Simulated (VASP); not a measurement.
# CsGdO3 (Pm-3m) in VASP: further runs

CsGdO3 is run at these levels: r2SCAN+D4+U; tasks: single point.

Program: VASP 6.6.1. These are calculated values, not measurements. Logs are shortened: lines on timing, memory, paths and dates and some standing lists are left out, and cuts for length are marked.

## (1) The cell of the first run

The structure is cubic, space group Pm-3m (No. 221). Conventional cell: a = 4.545 Å, b = 4.545 Å, c = 4.545 Å, α = 90.00°, β = 90.00°, γ = 90.00°. Cs (site symmetry m-3m) has 12 O at 3.21 Å and 8 Gd at 3.94 Å within 4.2 Å. Within 3.0 Å of Gd (site symmetry m-3m) lie 6 O at 2.27 Å. O (site symmetry 4/mmm) has 2 Gd at 2.27 Å within 3.0 Å.

## (2) Single point, r2SCAN+D4+U, collinear spin, ferromagnetic start

POSCAR

```
CsGdO3
1.0
    4.5454500000      0.0000000000      0.0000000000
    0.0000000000      4.5454500000      0.0000000000
    0.0000000000      0.0000000000      4.5454500000
Cs Gd O
1 1 3
Direct
    0.0000000000      0.0000000000      0.0000000000
    0.5000000000      0.5000000000      0.5000000000
    0.5000000000      0.5000000000      0.0000000000
    0.5000000000      0.0000000000      0.5000000000
    0.0000000000      0.5000000000      0.5000000000
```

INCAR.step1

```
SYSTEM = CsGdO3
PREC     = Accurate       ! precision mode
ENCUT    = 520            ! plane-wave cutoff, eV
ISMEAR   = 1              ! smearing method
SIGMA    = 0.2            ! smearing width, eV
LREAL    = .FALSE.        ! projectors in reciprocal space
LASPH    = .TRUE.         ! aspherical terms in the spheres
NELM     = 150            ! most SCF steps
ISPIN    = 2              ! spin polarisation
MAGMOM   = 0 9.1 0 0 0    ! initial moments
LMAXMIX  = 6              ! l up to which the mixer works
LDAU     = .TRUE.         ! DFT+U
LDAUTYPE = 2            
LDAUL    = -1 3 -1        ! shell
LDAUU    = 0 3.5 0        ! U, eV
LDAUJ    = 0 0 0        
NBANDS   = 34             ! bands
GGA      = PE             ! functional
ALGO     = Normal         ! electronic algorithm
EDIFF    = 1E-4           ! SCF threshold, eV
LWAVE    = .TRUE.         ! write WAVECAR
LCHARG   = .FALSE.        ! write CHGCAR
```

INCAR.step2

```
SYSTEM = CsGdO3
PREC     = Accurate       ! precision mode
ENCUT    = 520            ! plane-wave cutoff, eV
EDIFF    = 1E-6           ! SCF threshold, eV
ISMEAR   = 1              ! smearing method
SIGMA    = 0.2            ! smearing width, eV
LREAL    = .FALSE.        ! projectors in reciprocal space
LASPH    = .TRUE.         ! aspherical terms in the spheres
NELM     = 150            ! most SCF steps
ALGO     = Normal         ! electronic algorithm
ISIF     = 2              ! what is computed and relaxed
LWAVE    = .FALSE.        ! write WAVECAR
LCHARG   = .TRUE.         ! write CHGCAR
ISPIN    = 2              ! spin polarisation
MAGMOM   = 0 9.1 0 0 0    ! initial moments
LORBIT   = 11             ! projections on sites
LMAXMIX  = 6              ! l up to which the mixer works
LDAU     = .TRUE.         ! DFT+U
LDAUTYPE = 2            
LDAUL    = -1 3 -1        ! shell
LDAUU    = 0 3.5 0        ! U, eV
LDAUJ    = 0 0 0        
LDAUPRINT= 1            
METAGGA  = R2SCAN         ! meta-GGA
LMIXTAU  = .TRUE.       
IVDW     = 13             ! dispersion correction
VDW_S6   = 1.0          
VDW_S8   = 0.6018749    
VDW_A1   = 0.51559235   
VDW_A2   = 5.77342911   
LELF     = .TRUE.         ! ELF
LVHAR    = .TRUE.       
NBANDS   = 34             ! bands
ISTART   = 1
```

KPOINTS

```
Automatic mesh
0
G
  3 3 3
  0 0 0
```

Potentials or basis: VASP PAW PBE potentials, release 64 (Cs_sv, Gd, O).

The run is started by

```console
> cat potpaw_PBE.64/Cs_sv/POTCAR potpaw_PBE.64/Gd/POTCAR potpaw_PBE.64/O/POTCAR > POTCAR
> cp INCAR.step1 INCAR
> mpirun -np 1 vasp_std > vasp.out
> cp INCAR.step2 INCAR
> mpirun -np 1 vasp_std > vasp.out
```

OUTCAR:

```text
SYSTEM = CsGdO3
   PREC = Accurate
   ENCUT = 520
   EDIFF = 1E-6
   ISMEAR = 1
   LREAL = .FALSE.
   LASPH = .TRUE.
   NELM = 150
   ISIF = 2
   ISPIN = 2
   LORBIT = 11
   METAGGA = R2SCAN
   IVDW = 13
   ISTART = 1

 ion  position               nearest neighbor table
   1  0.000  0.000  0.000-
   2  0.500  0.500  0.500-   3 2.27   4 2.27   5 2.27   3 2.27   4 2.27   5 2.27
   3  0.500  0.500  0.000-   2 2.27   2 2.27
   4  0.500  0.000  0.500-   2 2.27   2 2.27
   5  0.000  0.500  0.500-   2 2.27   2 2.27

  LATTYP: Found a simple cubic cell.
 ALAT       =     4.5454500000

  Lattice vectors:

 A1 = (   4.5454500000,   0.0000000000,   0.0000000000)
 A2 = (   0.0000000000,   4.5454500000,   0.0000000000)
 A3 = (   0.0000000000,   0.0000000000,   4.5454500000)

Analysis of symmetry for initial positions (statically):
=====================================================================
 Subroutine PRICEL returns:
 Original cell was already a primitive cell.

 Routine SETGRP: Setting up the symmetry group for a
 simple cubic supercell.

 Subroutine GETGRP returns: Found 48 space group operations
 (whereof 48 operations were pure point group operations)
 out of a pool of 48 trial point group operations.

The static configuration has the point symmetry O_h .

Analysis of symmetry for dynamics (positions and initial velocities):
=====================================================================
 Subroutine PRICEL returns:
 Original cell was already a primitive cell.

 Routine SETGRP: Setting up the symmetry group for a
 simple cubic supercell.

 Subroutine GETGRP returns: Found 48 space group operations
 (whereof 48 operations were pure point group operations)
 out of a pool of 48 trial point group operations.

The dynamic configuration has the point symmetry O_h .

Analysis of structural, dynamic, and magnetic symmetry:
=====================================================================
 Subroutine PRICEL returns:
 Original cell was already a primitive cell.

 Routine SETGRP: Setting up the symmetry group for a
 simple cubic supercell.

 Subroutine GETGRP returns: Found 48 space group operations
 (whereof 48 operations were pure point group operations)
 out of a pool of 48 trial point group operations.

The overall configuration has the point symmetry O_h .

 Subroutine INISYM returns: Found 48 space group operations
 (whereof 48 operations are pure point group operations),
 and found     1 'primitive' translations

----------------------------------------------------------------------------------------

                                     Primitive cell

  volume of cell :      93.9141

  direct lattice vectors                    reciprocal lattice vectors
     4.545450000  0.000000000  0.000000000     0.220000220  0.000000000  0.000000000
     0.000000000  4.545450000  0.000000000     0.000000000  0.220000220  0.000000000
     0.000000000  0.000000000  4.545450000     0.000000000  0.000000000  0.220000220
[... 121 lines left out ...]
 -0.0000 -0.0000 -0.0000  0.9785 -0.0000  0.0000  0.0000
  0.0000  0.0000  0.0000 -0.0000  0.9874  0.0000  0.0069
  0.0000 -0.0000  0.0000  0.0000  0.0000  0.9927 -0.0000
 -0.0000  0.0000 -0.0000  0.0000  0.0069 -0.0000  0.9838

spin component  2

  0.0142  0.0000  0.0068  0.0000 -0.0000  0.0000  0.0000
  0.0000  0.0001  0.0000  0.0000  0.0000  0.0000  0.0000
  0.0068  0.0000  0.0107 -0.0000  0.0000 -0.0000  0.0000
  0.0000  0.0000 -0.0000  0.0194  0.0000  0.0000  0.0000
 -0.0000  0.0000  0.0000  0.0000  0.0107 -0.0000 -0.0068
  0.0000  0.0000 -0.0000  0.0000 -0.0000  0.0055  0.0000
  0.0000  0.0000  0.0000  0.0000 -0.0068  0.0000  0.0142

 occupancies and eigenvectors

  o =  0.0001  v =  0.0000  0.0000  0.0000  0.0000  0.0000  0.0000  0.0000  0.0000  1.0000 -0.0000 -0.0000  0.0000 -0.0000  0.0000      0.0000  0.0000  0.0000  0.0000  0.0000  0.0000  0.0000  0.0000  0.0000  0.0000  0.0000  0.0000  0.0000  0.0000
  o =  0.0055  v =  0.0000  0.0000  0.0000  0.0000  0.0000  0.0000  0.0000 -0.0000 -0.0000  0.0000  0.0000  0.0001 -1.0000  0.0001      0.0000  0.0000  0.0000  0.0000  0.0000  0.0000  0.0000  0.0000  0.0000  0.0000  0.0000  0.0000  0.0000  0.0000
  o =  0.0055  v =  0.0000  0.0000  0.0000  0.0000  0.0000  0.0000  0.0000  0.0000 -0.0000 -0.0000 -0.0000  0.7906  0.0001  0.6124      0.0000  0.0000  0.0000  0.0000  0.0000  0.0000  0.0000  0.0000  0.0000  0.0000  0.0000  0.0000  0.0000  0.0000
  o =  0.0055  v =  0.0000  0.0000  0.0000  0.0000  0.0000  0.0000  0.0000 -0.6124  0.0000  0.7906  0.0000  0.0000  0.0000  0.0000      0.0000  0.0000  0.0000  0.0000  0.0000  0.0000  0.0000  0.0000  0.0000  0.0000  0.0000  0.0000  0.0000  0.0000
  o =  0.0194  v =  0.0000  0.0000  0.0000  0.0000  0.0000  0.0000  0.0000  0.0000 -0.0000  0.0000 -1.0000  0.0007 -0.0000 -0.0009      0.0000  0.0000  0.0000  0.0000  0.0000  0.0000  0.0000  0.0000  0.0000  0.0000  0.0000  0.0000  0.0000  0.0000
  o =  0.0194  v =  0.0000  0.0000  0.0000  0.0000  0.0000  0.0000  0.0000 -0.0001  0.0000 -0.0001 -0.0011 -0.6124  0.0000  0.7906      0.0000  0.0000  0.0000  0.0000  0.0000  0.0000  0.0000  0.0000  0.0000  0.0000  0.0000  0.0000  0.0000  0.0000
  o =  0.0194  v =  0.0000  0.0000  0.0000  0.0000  0.0000  0.0000  0.0000 -0.7906 -0.0000 -0.6124 -0.0000  0.0001  0.0000 -0.0001      0.0000  0.0000  0.0000  0.0000  0.0000  0.0000  0.0000  0.0000  0.0000  0.0000  0.0000  0.0000  0.0000  0.0000
  o =  0.9785  v =  0.7906 -0.0000  0.6124  0.0000 -0.0000 -0.0000  0.0000  0.0000  0.0000  0.0000  0.0000  0.0000  0.0000  0.0000      0.0000  0.0000  0.0000  0.0000  0.0000  0.0000  0.0000  0.0000  0.0000  0.0000  0.0000  0.0000  0.0000  0.0000
  o =  0.9785  v = -0.0000  0.0000 -0.0000  0.0067 -0.6124 -0.0000  0.7906  0.0000  0.0000  0.0000  0.0000  0.0000  0.0000  0.0000      0.0000  0.0000  0.0000  0.0000  0.0000  0.0000  0.0000  0.0000  0.0000  0.0000  0.0000  0.0000  0.0000  0.0000
  o =  0.9785  v =  0.0000 -0.0000  0.0000 -1.0000 -0.0041  0.0000  0.0053  0.0000  0.0000  0.0000  0.0000  0.0000  0.0000  0.0000      0.0000  0.0000  0.0000  0.0000  0.0000  0.0000  0.0000  0.0000  0.0000  0.0000  0.0000  0.0000  0.0000  0.0000
  o =  0.9905  v =  0.0000  1.0000 -0.0000 -0.0000  0.0000 -0.0000 -0.0000  0.0000  0.0000  0.0000  0.0000  0.0000  0.0000  0.0000      0.0000  0.0000  0.0000  0.0000  0.0000  0.0000  0.0000  0.0000  0.0000  0.0000  0.0000  0.0000  0.0000  0.0000
  o =  0.9927  v = -0.6124  0.0000  0.7906 -0.0000 -0.0000 -0.0000 -0.0000  0.0000  0.0000  0.0000  0.0000  0.0000  0.0000  0.0000      0.0000  0.0000  0.0000  0.0000  0.0000  0.0000  0.0000  0.0000  0.0000  0.0000  0.0000  0.0000  0.0000  0.0000
  o =  0.9927  v = -0.0000  0.0000  0.0000  0.0000  0.7901  0.0345  0.6120  0.0000  0.0000  0.0000  0.0000  0.0000  0.0000  0.0000      0.0000  0.0000  0.0000  0.0000  0.0000  0.0000  0.0000  0.0000  0.0000  0.0000  0.0000  0.0000  0.0000  0.0000
  o =  0.9927  v =  0.0000 -0.0000 -0.0000 -0.0000  0.0273 -0.9994  0.0211  0.0000  0.0000  0.0000  0.0000  0.0000  0.0000  0.0000      0.0000  0.0000  0.0000  0.0000  0.0000  0.0000  0.0000  0.0000  0.0000  0.0000  0.0000  0.0000  0.0000  0.0000

 number of electron      45.0000011 magnetization       4.9999990

 Free energy of the ion-electron system (eV)
  ---------------------------------------------------
  ext. energy  EPLUGINS =         0.00000000
  ---------------------------------------------------
  free energy    TOTEN  =       -93.79667102 eV

  energy without entropy =      -93.78914774  energy(sigma->0) =      -93.79416326

 E-fermi :   0.2249     XC(G=0): -10.2994

 val. band max:        0.0165525549   @ k =   0.3333   0.3333   0.0000
 cond. band min:       0.2398822189   @ k =   0.3333   0.3333   0.3333
 fundamental gap:      0.2233296640
 Fermi energy:         0.2249477888

 spin component 1

 k-point     1 :       0.0000    0.0000    0.0000
  band No.  band energies     occupation
      1     -43.8011      1.00000
      2     -20.6139      1.00000
      3     -20.6139      1.00000
      4     -20.6139      1.00000
      5     -19.4165      1.00000
      6     -16.1911      1.00000
[... 137 lines left out ...]
     33       9.2786      0.00000
     34      10.4514      0.00000
 Fermi energy:         0.2249477888

 spin component 2

 k-point     1 :       0.0000    0.0000    0.0000
  band No.  band energies     occupation
      1     -40.1207      1.00000
      2     -19.4674      1.00000
      3     -18.1941      1.00000
      4     -18.1941      1.00000
      5     -18.1941      1.00000
      6     -17.5374      1.00000
[... 137 lines left out ...]
     33       9.5103      0.00000
     34      10.4641      0.00000

------------------------ aborting loop because EDIFF is reached ----------------------------------------

  DFT-D4 for vdW energy calculation

  Edisp (eV):   -0.29846

  FORCE on cell =-STRESS in cart. coord.  units (eV):
  Direction    XX          YY          ZZ          XY          YZ          ZX
  --------------------------------------------------------------------------------------
  -------------------------------------------------------------------------------------
  Total      -0.84987    -0.84987    -0.84987    -0.00000    -0.00000    -0.00000
  in kB     -14.49879   -14.49879   -14.49879    -0.00000    -0.00000    -0.00000
  external pressure =      -14.50 kB  Pullay stress =        0.00 kB

 VOLUME and BASIS-vectors are now :
 -----------------------------------------------------------------------------
  energy-cutoff  :      520.00
  volume of cell :       93.91
      direct lattice vectors                 reciprocal lattice vectors
     4.545450000  0.000000000  0.000000000     0.220000220  0.000000000  0.000000000
     0.000000000  4.545450000  0.000000000     0.000000000  0.220000220  0.000000000
     0.000000000  0.000000000  4.545450000     0.000000000  0.000000000  0.220000220

 POSITION                                       TOTAL-FORCE (eV/Angst)
 -----------------------------------------------------------------------------------
      0.00000      0.00000      0.00000         0.000000      0.000000      0.000000
      2.27272      2.27272      2.27272         0.000000      0.000000      0.000000
      2.27272      2.27272      0.00000         0.000000      0.000000      0.000000
      2.27272      0.00000      2.27272         0.000000      0.000000      0.000000
      0.00000      2.27272      2.27272         0.000000      0.000000      0.000000
 -----------------------------------------------------------------------------------
    total drift:                                0.000000      0.000000      0.000000

  FREE ENERGIE OF THE ION-ELECTRON SYSTEM (eV)
  ---------------------------------------------------
  free  energy   TOTEN  =       -94.0951326715 eV

  energy  without entropy=      -94.0876093874  energy(sigma->0) =      -94.09262491

 total charge

# of ion       s       p       d       f       tot
--------------------------------------------------
    1        1.854   4.728   0.043   0.000   6.626
    2        2.043   5.673   0.497   6.970  15.183
    3        1.585   3.321   0.000   0.000   4.906
    4        1.585   3.321   0.000   0.000   4.906
    5        1.585   3.321   0.000   0.000   4.906
--------------------------------------------------
tot          8.653  20.364   0.541   6.970  36.527

 magnetization (x)

# of ion       s       p       d       f       tot
--------------------------------------------------
    1        0.002  -0.002   0.006   0.000   0.006
    2       -0.005  -0.175   0.105   6.825   6.750
    3       -0.011  -0.588   0.000   0.000  -0.599
    4       -0.011  -0.588   0.000   0.000  -0.599
    5       -0.011  -0.588   0.000   0.000  -0.599
--------------------------------------------------
tot         -0.037  -1.940   0.111   6.825   4.959
```

Wall time 7.5 min (1 thread of Intel Xeon 8259CL, shared host); peak memory 0.28 GiB.

What came out:

```yaml
Free_energy: -94.0951 eV
Pressure: -1.4 GPa
Band_gap_on_the_k_mesh: zero (filled and empty bands overlap)
Net_moment: 5.00 μB per cell
Site_moments: Cs +0.01; Gd +6.75; O -0.60 μB
Valence_electrons_inside_the_program's_atomic_spheres: Cs 6.63; Gd 15.18; O 4.91
Dispersion_energy_per_atom: -0.060 eV
```

Levels at points of the mesh, in eV from the Fermi level:
Spin up:
| k point | band 22 | band 23 | band 24 | band 25 | band 26 | band 27 |
| --- | --- | --- | --- | --- | --- | --- |
| (0.00, 0.00, 0.00) | -0.31 | -0.31 | -0.31 | 0.46 | 0.46 | 0.46 |
Spin down:
| k point | band 16 | band 17 | band 18 | band 19 | band 20 | band 21 | band 22 | band 23 | band 24 | band 25 |
| --- | --- | --- | --- | --- | --- | --- | --- | --- | --- | --- |
| (0.00, 0.00, 0.00) | -1.51 | -1.51 | -1.34 | -1.34 | -1.34 | 6.10 | 6.10 | 6.10 | 6.20 | 6.39 |

Eigenvalues of the final occupation matrices:
| site | spin | trace | eigenvalues |
| --- | --- | --- | --- |
| site 2 f | 1 | 6.90 | 0.98 0.98 0.98 0.99 0.99 0.99 0.99 |
| site 2 f | 2 | 0.07 | 0.00 0.01 0.01 0.01 0.02 0.02 0.02 |

Caveat: the k points lie up to 0.46 Å⁻¹ apart; the PAW data sets were made with another functional, which shifts forces and pressure a little; spin-orbit coupling is left out, which moves the levels of the heavy elements; a cell with one magnetic atom can't hold antiferromagnetic order, which such compounds often take.

## (3) Single point, r2SCAN+D4+U, collinear spin, ferromagnetic start

POSCAR is that of step 2.

INCAR.step1

```
ALGO = Normal
EDIFF = 1E-4
ENCUT = 520
GGA = PE
ISMEAR = 1
ISPIN = 2
LASPH = True
LCHARG = False
LDAU = True
LDAUJ = 0 0 0
LDAUL = -1 3 -1
LDAUTYPE = 2
LDAUU = 0 3.5 0
LMAXMIX = 6
LREAL = False
LWAVE = True
MAGMOM = 0 9.1 0 0 0
NBANDS = 34
NELM = 150
PREC = Accurate
SIGMA = 0.1
```

INCAR.step2

```
ALGO = Normal
EDIFF = 1E-7
ENCUT = 520
ISIF = 2
ISMEAR = 1
ISPIN = 2
ISTART = 1
IVDW = 13
LASPH = True
LCHARG = False
LDAU = True
LDAUJ = 0 0 0
LDAUL = -1 3 -1
LDAUPRINT = 1
LDAUTYPE = 2
LDAUU = 0 3.5 0
LMAXMIX = 6
LMIXTAU = True
LORBIT = 11
LREAL = False
LWAVE = False
MAGMOM = 0 9.1 0 0 0
METAGGA = R2SCAN
NBANDS = 34
NELM = 150
PREC = Accurate
SIGMA = 0.1
VDW_A1 = 0.51559235
VDW_A2 = 5.77342911
VDW_S6 = 1.0
VDW_S8 = 0.6018749
```

KPOINTS

```
k-points
0
Gamma
  3 3 3
```

Potentials or basis: VASP PAW PBE potentials, release 64 (Cs_sv, Gd, O).

The run is started by

```console
> cat potpaw_PBE.64/Cs_sv/POTCAR potpaw_PBE.64/Gd/POTCAR potpaw_PBE.64/O/POTCAR > POTCAR
> cp INCAR.step1 INCAR
> mpirun -np 1 vasp_std > vasp.out
> cp INCAR.step2 INCAR
> mpirun -np 1 vasp_std > vasp.out
```

Run time: 8.4 min. Hardware: 1 thread of Intel Xeon 8259CL, shared host; peak memory 0.28 GiB.

It converged, with:

```
Free energy                                           : -94.0912 eV
Pressure                                              : -1.4 GPa
Band gap on the k mesh                                : zero (filled and empty bands overlap)
Net moment                                            : 5.00 μB per cell
Site moments                                          : Cs +0.01; Gd +6.75; O -0.60 μB
Valence electrons inside the program's atomic spheres : Cs 6.63; Gd 15.18; O 4.91
Dispersion energy per atom                            : -0.060 eV
```

Levels at points of the mesh, in eV from the Fermi level:
Spin up:
```tsv
k point	band 22	band 23	band 24	band 25	band 26	band 27	band 28	band 29
(0.00, 0.00, 0.00)	-0.34	-0.34	-0.34	0.43	0.43	0.43	5.26	5.26
```
Spin down:
```csv
k point,band 18,band 19,band 20,band 21,band 22,band 23
"(0.00, 0.00, 0.00)",-1.37,-1.37,-1.37,6.07,6.07,6.07
```

Eigenvalues of the final occupation matrices:
```csv
site,spin,trace,eigenvalues
site 2 f,1,6.90,0.98 0.98 0.98 0.99 0.99 0.99 0.99
site 2 f,2,0.07,0.00 0.01 0.01 0.01 0.02 0.02 0.02
```

Caveat: the k points lie up to 0.46 Å⁻¹ apart; the PAW data sets were made with another functional, which shifts forces and pressure a little; spin-orbit coupling is left out, which moves the levels of the heavy elements; a cell with one magnetic atom can't hold antiferromagnetic order, which such compounds often take. The state reached can hang on the start; a lower one may exist.

The gap in the log of VASP goes by the Fermi energy; the results here count the filled bands.